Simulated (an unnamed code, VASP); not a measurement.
# Cross-check of KAsO3 (P-1) between VASP and the unnamed code, part 3 of 3

Wanted: the spread between two codes on one cell, functional and k mesh. Of the first pair: The structure shown is the start of the unnamed-code relaxation below; VASP solves that cell, so the two are compared at the walk's first step.

VASP 6.6.1 and the unnamed code.

So far. Step 3 (VASP: single point, LDA, start cell, pair 1): The run ends at a pressure of -1.30 GPa, with forces up to 0.21 eV/Å.

**6. VASP: single point, LDA, relaxed cell, pair 2**

Level of this step: LDA; plane waves and PAW (K_sv, As, O) (VASP).

The same cell, functional (in two slightly different forms), mesh and smearing now go to VASP, with its own data sets.

INCAR

```
SYSTEM = KAsO3
PREC = Accurate
ENCUT = 600
EDIFF = 1E-06
NELM = 120
ISMEAR = -1
SIGMA = 0.01
LREAL = .FALSE.
ALGO = Normal
GGA = PW92
NBANDS = 120
LORBIT = 11
LWAVE = .FALSE.
LCHARG = .FALSE.
ISIF = 2
LASPH = .TRUE.
GGA_COMPAT = .FALSE.
EFERMI = MIDGAP
KPAR = 4
```

POSCAR

```
KAsO3
1.0
    7.3979152252      0.0185856647      0.0207726202
    2.1646119936      7.0550537899     -0.0199363522
    3.6856559537     -0.3472793493      9.3932919832
K As O
6 6 18
Direct
    0.0892175597      0.8962363638      0.1608354567
    0.9107824403      0.1037636362      0.8391645433
    0.2453120294      0.7579322169      0.4953233320
    0.7546879706      0.2420677831      0.5046766680
    0.7322912059      0.5393364502      0.1625707933
    0.2677087941      0.4606635498      0.8374292067
    0.5316195503      0.0082381269      0.1968628420
    0.4683804497      0.9917618731      0.8031371580
    0.2717330665      0.2591619243      0.4790047184
    0.7282669335      0.7408380757      0.5209952816
    0.1687099295      0.3584895400      0.2050049536
    0.8312900705      0.6415104600      0.7949950464
    0.4032684245      0.8525224545      0.2346669655
    0.5967315755      0.1474775455      0.7653330345
    0.7719495985      0.9413830690      0.0966772411
    0.2280504015      0.0586169310      0.9033227589
    0.5073619921      0.1171419386      0.3568144210
    0.4926380079      0.8828580614      0.6431855790
    0.4168858883      0.2078675764      0.1164206547
    0.5831141117      0.7921324236      0.8835793453
    0.1108146379      0.1358815049      0.5475960933
    0.8891853621      0.8641184951      0.4524039067
    0.3362464592      0.3791096798      0.5752539841
    0.6637535408      0.6208903202      0.4247460159
    0.1937862194      0.4286071507      0.3602679302
    0.8062137806      0.5713928493      0.6397320698
    0.9969729606      0.2452077781      0.2458767276
    0.0030270394      0.7547922219      0.7541232724
    0.1408791846      0.5437303178      0.1074684901
    0.8591208154      0.4562696822      0.8925315099
```

KPOINTS

```
Automatic mesh
0
Gamma
4 4 3
0 0 0
```

The projector-augmented-wave data sets are K_sv, As and O (LDA family, release 64).

On the command line:

```console
> mpirun -np 4 vasp_std
```

Output:

```text
[banner, memory and clock lines left out]
running    4 mpi-ranks, on    1 nodes
[...]
[... a notice as in an earlier step ...]

 [... a notice as in an earlier step ...]

 LDA part: xc-table for (Slater(with rela. corr.)+PW92), standard interpolation
 POSCAR, INCAR and KPOINTS ok, starting setup
[...]
entering main loop
       N       E                     dE             d eps       ncg     rms          rms(c)
DAV:   1     0.169609509835E+04    0.16961E+04   -0.10368E+05  6240   0.167E+03
DAV:   2    -0.418162209903E+02   -0.17379E+04   -0.16713E+04  7664   0.429E+02
DAV:   3    -0.212329305161E+03   -0.17051E+03   -0.16886E+03  7848   0.128E+02
DAV:   4    -0.219383867133E+03   -0.70546E+01   -0.70273E+01  8968   0.281E+01
[...]
DAV:  14    -0.187569355274E+03    0.96818E-06   -0.10023E-04  8568   0.301E-02    0.160E-02
DAV:  15    -0.187569355105E+03    0.16948E-06   -0.26344E-05  8384   0.233E-02    0.685E-03
DAV:  16    -0.187569355149E+03   -0.44298E-07   -0.75102E-06  7536   0.103E-02
   1 F= -.18756936E+03 E0= -.18756936E+03  d E =0.000000E+00
```

Parts of OUTCAR (step 6):

```text
  Total        6.1477045      5.0867867      4.1511905      1.6298764     -0.6633728     -0.8314236
  in kB       20.1312434     16.6571670     13.5934684      5.3371855     -2.1722773     -2.7225757
  external PRESSURE =      16.7939596 kB  Pullay stress =       0.0000000 kB

 POSITION                                       TOTAL-FORCE (eV/Angst)
 -----------------------------------------------------------------------------------
      3.19281      6.26880      1.49476        -0.002689     -0.004540     -0.005161
     10.05537      0.45756      7.89937         0.002689      0.004540      0.005161
      5.28102      5.17980      4.64270         0.004224     -0.007300     -0.000098
      7.96717      1.54656      4.75143        -0.004224      0.007300      0.000098
      7.18406      3.76220      1.53153        -0.011936     -0.010537      0.000637
      6.06412      2.96416      7.86259         0.011936      0.010537     -0.000637
      4.67628     -0.00037      1.86007        -0.011288      0.239203      0.097086
      8.57191      6.72673      7.53406         0.011288     -0.239203     -0.097086
      4.33669      1.66710      4.49991         0.025316      0.025045     -0.237012
      8.91149      5.05926      4.89422        -0.025316     -0.025045      0.237012
      2.77967      2.46110      1.92203         0.236730     -0.065199      0.077619
     10.46851      4.26526      7.47210        -0.236730      0.065199     -0.077619
      5.69363      5.94059      2.19568        -0.387450     -0.368550      0.118721
      7.55456      0.78577      7.19845         0.387450      0.368550     -0.118721
[...]
-----------------------------------------------------------------------------------
    total drift:                                0.000000     -0.000000      0.000000

  FREE ENERGIE OF THE ION-ELECTRON SYSTEM (eV)
  ---------------------------------------------------
  free  energy   TOTEN  =      -187.5693551491 eV

  energy  without entropy=     -187.5693551491  energy(sigma->0) =     -187.56935515

[... 1 part as in an earlier step ...]

[... 2 further parts left out ...]
[key lines of the parts left out:]
E-fermi :   0.8752
```

The run ends at a pressure of 1.68 GPa, with forces up to 0.58 eV/Å.

**7. Side by side**

What differs besides the data sets and the points named for the pairs above, as far as they apply: the data sets hold 252 valence electrons in the unnamed code (on its default PAW (the set named soft_2) files) and 192 in VASP; the cutoff is 420 eV in the unnamed code and 600 eV in VASP; the unnamed code's pressure holds a Pulay correction, VASP's none. Total energies have different zeros and are not compared.

Compared:

| quantity | unnamed code | VASP | difference |
| --- | --- | --- | --- |
| pressure (GPa) | 0.00 | 1.68 | -1.68 |
| gap on the k mesh (eV) | 3.478 | 3.450 | +0.028 |

Forces on 7 of the 30 atoms, those with the largest forces and the largest differences (eV/Å; atoms numbered as in POSCAR):

| atom | unnamed code x, y, z | VASP x, y, z |
| --- | --- | --- |
| O15 | -0.001, 0.000, -0.001 | 0.443, -0.158, -0.339 |
| O16 | 0.001, 0.000, 0.001 | -0.443, 0.158, 0.339 |
| O21 | -0.002, -0.003, 0.000 | -0.422, -0.315, 0.222 |
| O22 | 0.002, 0.003, 0.000 | 0.422, 0.315, -0.222 |
| O23 | -0.002, -0.002, -0.002 | 0.374, 0.279, 0.313 |
| O24 | 0.002, 0.002, 0.002 | -0.374, -0.279, -0.313 |
| O30 | 0.001, 0.001, 0.001 | 0.057, -0.460, 0.316 |

The forces differ by 221 meV/Å r.m.s., where the r.m.s. force is 0.002 eV/Å in the unnamed code and 0.221 eV/Å in VASP: the atoms lie near their places of rest in the unnamed code, so a percentage would say little (all taken over all components). A gap on the mesh is an upper bound, since the band edges may lie between its points.

**8. Outcome**

```yaml
r_m_s_force_difference_single_point_lda_start_cell_pair_1: 207 meV/Å
r_m_s_force_difference_single_point_lda_relaxed_cell_pair_2: 100 % of the r.m.s. force
difference_in_pressure_single_point_lda_relaxed_cell_pair_2: -1.7 GPa
```

What this shows: The r.m.s. force difference is 100 % of the r.m.s. force (single point, LDA, relaxed cell, pair 2), beyond the 3 % picked in this series as the mark of a large difference. The data sets hold unlike numbers of valence electrons (252 in the unnamed code and 192 in VASP), so part of the differences may come from the potentials. What causes the difference of the single point, LDA, start cell, pair 1 pair stays open here. By the marks of this series, far apart in the single point, LDA, relaxed cell, pair 2 pair: the r.m.s. force difference, 100 % of the r.m.s. force and the difference in pressure, -1.7 GPa. What causes the difference of the single point, LDA, relaxed cell, pair 2 pair stays open here. Such differences can come from data sets, numerical settings and the points named under the comparisons, not from the functional's error against experiment.

[Lines on the potential files, build, host, timing and source positions are cut from VASP's logs without a mark.]

[Logs are printed without paths, hosts, clocks, repeated set-up lines and the standing remarks that a program may print on its own settings, such as how far it seeks lower states.]

[Hosts, paths, dates, database ids (printed as entryN), source tags and the programs' standing remarks are cut or masked in the printed files.]

[VASP runs that did not converge can be left out without a line of their own.]
